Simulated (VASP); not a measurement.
# CsMgF3 (P4/mmm) in VASP: a series of runs

Runs on CsMgF3. Level: PBEsol. Tasks: single point.

Program: VASP 6.6.1. These are calculated values, not measurements. Logs are shortened: lines on timing, memory, paths and dates and some standing lists are left out, and cuts for length are marked.

**1. The cell of the first run**

It takes space group P4/mmm (No. 123, tetragonal). Conventional cell: a = 4.773 Å, b = 4.773 Å, c = 3.375 Å, α = 90.00°, β = 90.00°, γ = 90.00°. Within 3.8 Å of Cs (site symmetry 4/mmm) lie 12 F at 2.92 to 3.38 Å and 2 Cs at 3.37 Å and 8 Mg at 3.77 Å. Within 2.2 Å of Mg (site symmetry 4/mmm) lie 2 F at 1.69 Å. Within 3.2 Å of F (site symmetry mmm) lie 2 Mg at 2.39 Å and 4 Cs at 2.92 Å and 4 F at 2.92 Å. F (site symmetry 4/mmm) has 2 Mg at 1.69 Å within 2.2 Å.

**2. Single point, PBEsol**

INCAR

```
ALGO = Normal ; EDIFF = 1E-7
ENCUT = 520 ; GGA = PS
ISIF = 2 ; ISMEAR = 0
LASPH = True ; LCHARG = True
LELF = True ; LREAL = False
LVHAR = True ; LWAVE = False
NBANDS = 24 ; NELM = 100
PREC = Accurate ; SIGMA = 0.05
```

KPOINTS

```
k-points
0
Gamma
  6 6 6
```

POSCAR

```
CsMgF3
1.0
    4.7732935113      0.0000000000      0.0000000000
    0.0000000000      4.7732935113      0.0000000000
    0.0000000000      0.0000000000      3.3747185125
Cs Mg F
1 1 3
Direct
    0.0000000000      0.0000000000      0.0000000000
    0.5000000000      0.5000000000      0.5000000000
    0.0000000000      0.5000000000      0.5000000000
    0.5000000000      0.0000000000      0.5000000000
    0.5000000000      0.5000000000      0.0000000000
```

Potentials or basis: VASP PAW PBE potentials, release 64 (Cs_sv, Mg, F).

Launch:

```console
$ cat potpaw_PBE.64/Cs_sv/POTCAR potpaw_PBE.64/Mg/POTCAR potpaw_PBE.64/F/POTCAR > POTCAR
$ mpirun -np 1 vasp_std > vasp.out
```

OUTCAR:

```text
EDIFF = 1E-7
   ENCUT = 520
   GGA = PS
   ISIF = 2
   ISMEAR = 0
   LASPH = True
   LREAL = False
   NELM = 100
   PREC = Accurate

 ion  position               nearest neighbor table
   1  0.000  0.000  0.000-
   2  0.500  0.500  0.500-   5 1.69   5 1.69   3 2.39   4 2.39   4 2.39   3 2.39
   3  0.000  0.500  0.500-   2 2.39   2 2.39
   4  0.500  0.000  0.500-   2 2.39   2 2.39
   5  0.500  0.500  0.000-   2 1.69   2 1.69

  LATTYP: Found a simple tetragonal cell.
 ALAT       =     4.7732935113
 C/A-ratio  =     0.7070000000

  Lattice vectors:

 A1 = (   4.7732935113,   0.0000000000,   0.0000000000)
 A2 = (   0.0000000000,   4.7732935113,   0.0000000000)
 A3 = (   0.0000000000,   0.0000000000,   3.3747185125)

Analysis of symmetry for initial positions (statically):
=====================================================================
 Subroutine PRICEL returns:
 Original cell was already a primitive cell.

 Routine SETGRP: Setting up the symmetry group for a
 simple tetragonal supercell.

 Subroutine GETGRP returns: Found 16 space group operations
 (whereof 16 operations were pure point group operations)
 out of a pool of 16 trial point group operations.

The static configuration has the point symmetry D_4h.

Analysis of symmetry for dynamics (positions and initial velocities):
=====================================================================
 Subroutine PRICEL returns:
 Original cell was already a primitive cell.

 Routine SETGRP: Setting up the symmetry group for a
 simple tetragonal supercell.

 Subroutine GETGRP returns: Found 16 space group operations
 (whereof 16 operations were pure point group operations)
 out of a pool of 16 trial point group operations.

The dynamic configuration has the point symmetry D_4h.

 Subroutine INISYM returns: Found 16 space group operations
 (whereof 16 operations are pure point group operations),
 and found     1 'primitive' translations

----------------------------------------------------------------------------------------

                                     Primitive cell

  volume of cell :      76.8907

  direct lattice vectors                    reciprocal lattice vectors
     4.773293511  0.000000000  0.000000000     0.209498954  0.000000000  0.000000000
     0.000000000  4.773293511  0.000000000     0.000000000  0.209498954  0.000000000
     0.000000000  0.000000000  3.374718512     0.000000000  0.000000000  0.296321011

  length of vectors
     4.773293511  4.773293511  3.374718512     0.209498954  0.209498954  0.296321011

  position of ions in fractional coordinates (direct lattice)
     0.000000000  0.000000000  0.000000000
     0.500000000  0.500000000  0.500000000
     0.000000000  0.500000000  0.500000000
     0.500000000  0.000000000  0.500000000
     0.500000000  0.500000000  0.000000000

  ion indices of the primitive-cell ions
   primitive index   ion index
                 1           1
                 2           2
                 3           3
                 4           4
                 5           5

----------------------------------------------------------------------------------------

 KPOINTS: k-points

Automatic generation of k-mesh.
 Grid dimensions read from file:
 generate k-points for:    6    6    6

 Generating k-lattice:

  Cartesian coordinates                     Fractional coordinates (reciprocal lattice)
     0.034916492  0.000000000  0.000000000     0.166666667  0.000000000  0.000000000
     0.000000000  0.034916492  0.000000000     0.000000000  0.166666667  0.000000000
     0.000000000  0.000000000  0.049386835     0.000000000  0.000000000  0.166666667

  Length of vectors
     0.034916492  0.034916492  0.049386835

  Shift w.r.t. Gamma in fractional coordinates (k-lattice)
     0.000000000  0.000000000  0.000000000

 Subroutine IBZKPT returns following result:
 ===========================================

 Found     40 irreducible k-points:

 Following reciprocal coordinates:
            Coordinates               Weight
  0.000000  0.000000  0.000000      1.000000
  0.166667  0.000000  0.000000      4.000000
  0.333333  0.000000  0.000000      4.000000
  0.500000  0.000000  0.000000      2.000000
  0.166667  0.166667  0.000000      4.000000
  0.333333  0.166667  0.000000      8.000000
[... 16 lines left out ...]
  0.333333  0.000000  0.333333      8.000000
  0.500000  0.000000  0.333333      4.000000
 [... further k-points ...]
   k-points           NKPTS =     40   k-points in BZ     NKDIM =     40   number of bands    NBANDS=     24
   number of dos      NEDOS =    301   number of ions     NIONS =      5
   total plane-waves  NPLWV =  36288
   dimension x,y,z NGX =    36 NGY =   36 NGZ =   28
   dimension x,y,z NGXF=    72 NGYF=   72 NGZF=   56
   ions per type =               1   1   3
   NGX,Y,Z   is equivalent  to a cutoff of  12.54, 12.54, 13.79 a.u.
   NGXF,Y,Z  is equivalent  to a cutoff of  25.08, 25.08, 27.59 a.u.
 SYSTEM =  unknown system
   PREC   = accura    normal or accurate (medium, high low for compatibility)
   ISTART =      0    job   : 0-new  1-cont  2-samecut
   ICHARG =      2    charge: 1-file 2-atom 10-const
   ISPIN  =      1    spin polarized calculation?
   LNONCOLLINEAR =      F non collinear calculations
   LSORBIT =      F    spin-orbit coupling
   LASPH  =      T    aspherical Exc in radial PAW
   ENCUT  =  520.0 eV  38.22 Ry    6.18 a.u.   8.88  8.88  6.27*2*pi/ulx,y,z
   NELM   =    100;   NELMIN=  2; NELMDL= -5     # of ELM steps
   EDIFF  = 0.1E-06   stopping-criterion for ELM
   LREAL  =      F    real-space projection
   EDIFFG = 0.1E-05   stopping-criterion for IOM
   NSW    =      0    number of steps for IOM
   IBRION =     -1    ionic relax: 0-MD 1-quasi-New 2-CG
   NFREE  =      0    steps in history (QN), initial steepest desc. (CG)
   ISIF   =      2    stress and relaxation
   ISYM   =      2    0-nonsym 1-usesym 2-fastsym
   POTIM  = 0.5000    time-step for ionic-motion
   TEBEG  =    0.0;   TEEND  =   0.0 temperature during run
   PSTRESS=    0.0 pullay stress
   NELECT =      32.0000    total number of electrons
   NUPDOWN=      -1.0000    fix difference up-down
   EMIN   =  10.00;   EMAX   =-10.00  energy-range for DOS
   EFERMI =   0.00;   METHOD = LEGACY
   ISMEAR =     0;   SIGMA  =   0.05  broadening in eV -4-tet -1-fermi 0-gaus
   EFERMI_NEDOS =   21; number of points for ismear=-14 and -15
   IALGO  =     38    algorithm
   IMIX   =      4    mixing-type and parameters
     AMIX     =   0.40;   BMIX     =  1.00
     AMIX_MAG =   1.60;   BMIX_MAG =  1.00
  volume/ion in A,a.u.               =      15.38       103.78
  Fermi-wavevector in a.u.,A,eV,Ry     =   1.222269  2.309754 20.326316  1.493942
  Thomas-Fermi vector in A             =   2.357422
   LORBIT       =      0    0 simple, 1 ext, 2 COOP (PROOUT), +10 PAW based schemes
   GGA     = PS    functional components
   LHFCALC =     F    Hartree Fock is set to
   AEXX    =    0.0000 exact exchange contribution
   IVDW    =     0    specifies the selected vdW correction
   LEPSILON=     F    determine dielectric tensor
   LRPA    =     F    only Hartree local field effects (RPA)
 non-spin polarized calculation
 Gauss-broadening in eV      SIGMA  =   0.05
  energy-cutoff  :      520.00
  volume of cell :       76.89
 maximum number of plane-waves:      2108
 NGX is ok and might be reduce to    36
   NGX = 17   NGY = 17   NGZ = 13

 number of electron      31.9999967 magnetization

 Free energy of the ion-electron system (eV)
  ---------------------------------------------------
  ext. energy  EPLUGINS =         0.00000000
  ---------------------------------------------------
  free energy    TOTEN  =       -23.03628006 eV

  energy without entropy =      -23.03628006  energy(sigma->0) =      -23.03628006

 E-fermi :  -0.4204     XC(G=0):  -9.8365

 val. band max:       -0.6981359393   @ k =   0.0000   0.0000   0.0000
 cond. band min:       5.1170378688   @ k =   0.0000   0.0000   0.0000
 fundamental gap:      5.8151738081
 Fermi energy:        -0.4204075211

 k-point     1 :       0.0000    0.0000    0.0000
  band No.  band energies     occupation
      1     -22.7059      2.00000
      2     -20.2186      2.00000
      3     -19.8810      2.00000
      4     -18.0935      2.00000
      5      -5.9657      2.00000
      6      -5.9657      2.00000
[... 16 lines left out ...]
     23      12.2229      0.00000
     24      12.2229      0.00000

 k-point     2 :       0.1667    0.0000    0.0000
  band No.  band energies     occupation
      1     -22.7024      2.00000
      2     -20.1916      2.00000
      3     -19.8921      2.00000
      4     -18.1302      2.00000
      5      -5.9058      2.00000
      6      -5.8181      2.00000
[... 16 lines left out ...]
     23      12.3484      0.00000
     24      12.3846      0.00000

 k-point     3 :       0.3333    0.0000    0.0000
  band No.  band energies     occupation
      1     -22.6948      2.00000
      2     -20.1274      2.00000
      3     -19.9223      2.00000
      4     -18.2048      2.00000
      5      -5.7669      2.00000
      6      -5.4670      2.00000
[... 16 lines left out ...]
     23      12.6903      0.00000
     24      12.7449      0.00000
[... 514 lines left out ...]
 k-point    23 :       0.3333    0.0000    0.3333
  band No.  band energies     occupation
      1     -22.4924      2.00000
      2     -19.9798      2.00000
      3     -19.8764      2.00000
      4     -18.0080      2.00000
      5      -6.1589      2.00000
      6      -5.4694      2.00000
[... 16 lines left out ...]
     23      11.6663      0.00000
     24      12.4595      0.00000

 k-point    24 :       0.5000    0.0000    0.3333
  band No.  band energies     occupation
      1     -22.4906      2.00000
      2     -19.9414      2.00000
      3     -19.9075      2.00000
      4     -18.0168      2.00000
      5      -6.2028      2.00000
      6      -5.4943      2.00000
[... 16 lines left out ...]
     23      11.7049      0.00000
     24      12.2066      0.00000

 [... further k-points ...]

------------------------ aborting loop because EDIFF is reached ----------------------------------------

  FORCE on cell =-STRESS in cart. coord.  units (eV):
  Direction    XX          YY          ZZ          XY          YZ          ZX
  --------------------------------------------------------------------------------------
  -------------------------------------------------------------------------------------
  Total       -2.7765259     -2.7765259     16.0100962      0.0000000     -0.0000000      0.0000000
  in kB      -57.8546774    -57.8546774    333.6035712      0.0000000     -0.0000000      0.0000000
  external PRESSURE =      72.6314055 kB  Pullay stress =       0.0000000 kB

 VOLUME and BASIS-vectors are now :
 -----------------------------------------------------------------------------
  energy-cutoff  :      520.00
  volume of cell :       76.89
      direct lattice vectors                 reciprocal lattice vectors
     4.773293511  0.000000000  0.000000000     0.209498954  0.000000000  0.000000000
     0.000000000  4.773293511  0.000000000     0.000000000  0.209498954  0.000000000
     0.000000000  0.000000000  3.374718512     0.000000000  0.000000000  0.296321011

 POSITION                                       TOTAL-FORCE (eV/Angst)
 -----------------------------------------------------------------------------------
      0.00000      0.00000      0.00000         0.000000      0.000000      0.000000
      2.38665      2.38665      1.68736         0.000000      0.000000      0.000000
      0.00000      2.38665      1.68736         0.000000      0.000000      0.000000
      2.38665      0.00000      1.68736         0.000000      0.000000      0.000000
      2.38665      2.38665      0.00000         0.000000      0.000000      0.000000
 -----------------------------------------------------------------------------------
    total drift:                                0.000000      0.000000      0.000000

  FREE ENERGIE OF THE ION-ELECTRON SYSTEM (eV)
  ---------------------------------------------------
  free  energy   TOTEN  =       -23.0362800603 eV

  energy  without entropy=      -23.0362800603  energy(sigma->0) =      -23.03628006
```

Wall time 2 min (1 thread of Intel Xeon 8481C, shared host); peak memory 0.23 GiB.

Results:

```
Free energy            : -23.0363 eV
Pressure               : 7.3 GPa
Band gap on the k mesh : 5.82 eV
```

Stress tensor (GPa, compression positive):
```
-5.79  0.00  0.00
 0.00 -5.79  0.00
 0.00  0.00 33.36
```

Levels at points of the mesh, in eV from the valence-band top:
```
           k point  band 12  band 13  band 14  band 15  band 16  band 17  band 18  band 19  band 20  band 21
(0.00, 0.00, 0.00)    -0.96    -0.37    -0.03     0.00     0.00     5.82     7.57     8.73     8.97    12.91
(0.50, 0.00, 0.00)    -1.00    -0.98    -0.46    -0.22     0.00     8.05     8.23     8.65     9.30    12.23
(0.50, 0.50, 0.00)    -1.26    -1.05    -0.74    -0.51    -0.51     7.90     8.44    10.80    10.80    12.00
(0.00, 0.00, 0.50)    -1.77    -1.18    -1.16    -0.88    -0.88     9.00     9.86     9.94     9.94    10.85
(0.50, 0.00, 0.50)    -1.32    -1.25    -0.82    -0.35    -0.18     7.87     9.87    10.42    10.98    11.20
(0.50, 0.50, 0.50)    -0.97    -0.59    -0.14    -0.10    -0.10     7.58     7.58     8.46    11.22    12.21
```

Caveat: the stress differs along the axes, from -6 to 33 GPa; the PAW data sets were made with another functional, which shifts forces and pressure a little; spin-orbit coupling is left out, which moves the levels of the heavy elements.

**3. Single point, PBEsol**

INCAR

```
SYSTEM = CsMgF3
PREC = Accurate
ENCUT = 520
EDIFF = 1E-6
ISMEAR = 0
SIGMA = 0.05
LREAL = .FALSE.
LASPH = .TRUE.
NELM = 100
ALGO = Normal
ISIF = 2
LWAVE = .FALSE.
LCHARG = .FALSE.
GGA = PS
NBANDS = 24
```

KPOINTS

```
Automatic mesh
0
G
  6 6 6
  0 0 0
```

Edit POSCAR of step 2 so:

```diff
@@ -2,5 +2,5 @@
 1.0
-    4.7732935113      0.0000000000      0.0000000000
-    0.0000000000      4.7732935113      0.0000000000
-    0.0000000000      0.0000000000      3.3747185125
+    4.9089298483      0.0000000000      0.0000000000
+    0.0000000000      4.9089298483      0.0000000000
+    0.0000000000      0.0000000000      3.1908044014
 Cs Mg F
```

Potentials or basis: VASP PAW PBE potentials, release 64 (Cs_sv, Mg, F).

Launch:

```console
$ cat potpaw_PBE.64/Cs_sv/POTCAR potpaw_PBE.64/Mg/POTCAR potpaw_PBE.64/F/POTCAR > POTCAR
$ mpirun -np 1 vasp_std > vasp.out
```

Wall time 57 s (1 thread of Intel Xeon 8481C, shared host); peak memory 0.23 GiB.

It converged, with:

```
Free energy            : -21.6589 eV
Pressure               : 15.1 GPa
Band gap on the k mesh : 5.46 eV
```

Stress tensor (GPa, compression positive):
```
-6.58  0.00  0.00
 0.00 -6.58  0.00
 0.00  0.00 58.38
```

Levels at points of the mesh, in eV from the valence-band top:
```tsv
k point	band 13	band 14	band 15	band 16	band 17	band 18	band 19	band 20
(0.00, 0.00, 0.00)	-0.26	-0.03	-0.03	0.00	5.46	7.54	8.09	8.95
(0.50, 0.00, 0.00)	-1.07	-0.33	-0.15	-0.03	7.77	7.78	8.38	8.70
(0.50, 0.50, 0.00)	-1.11	-0.93	-0.36	-0.36	7.48	8.06	10.33	10.33
(0.00, 0.00, 0.50)	-1.31	-1.30	-0.96	-0.96	8.78	9.28	9.28	9.98
(0.50, 0.00, 0.50)	-1.32	-1.05	-0.52	-0.37	7.36	9.19	10.19	10.65
(0.50, 0.50, 0.50)	-0.70	-0.35	-0.30	-0.30	7.11	7.11	8.38	10.84
```

Caveat: the stress differs along the axes, from -7 to 58 GPa; the PAW data sets were made with another functional, which shifts forces and pressure a little; spin-orbit coupling is left out, which moves the levels of the heavy elements. A k mesh can miss the band edges.
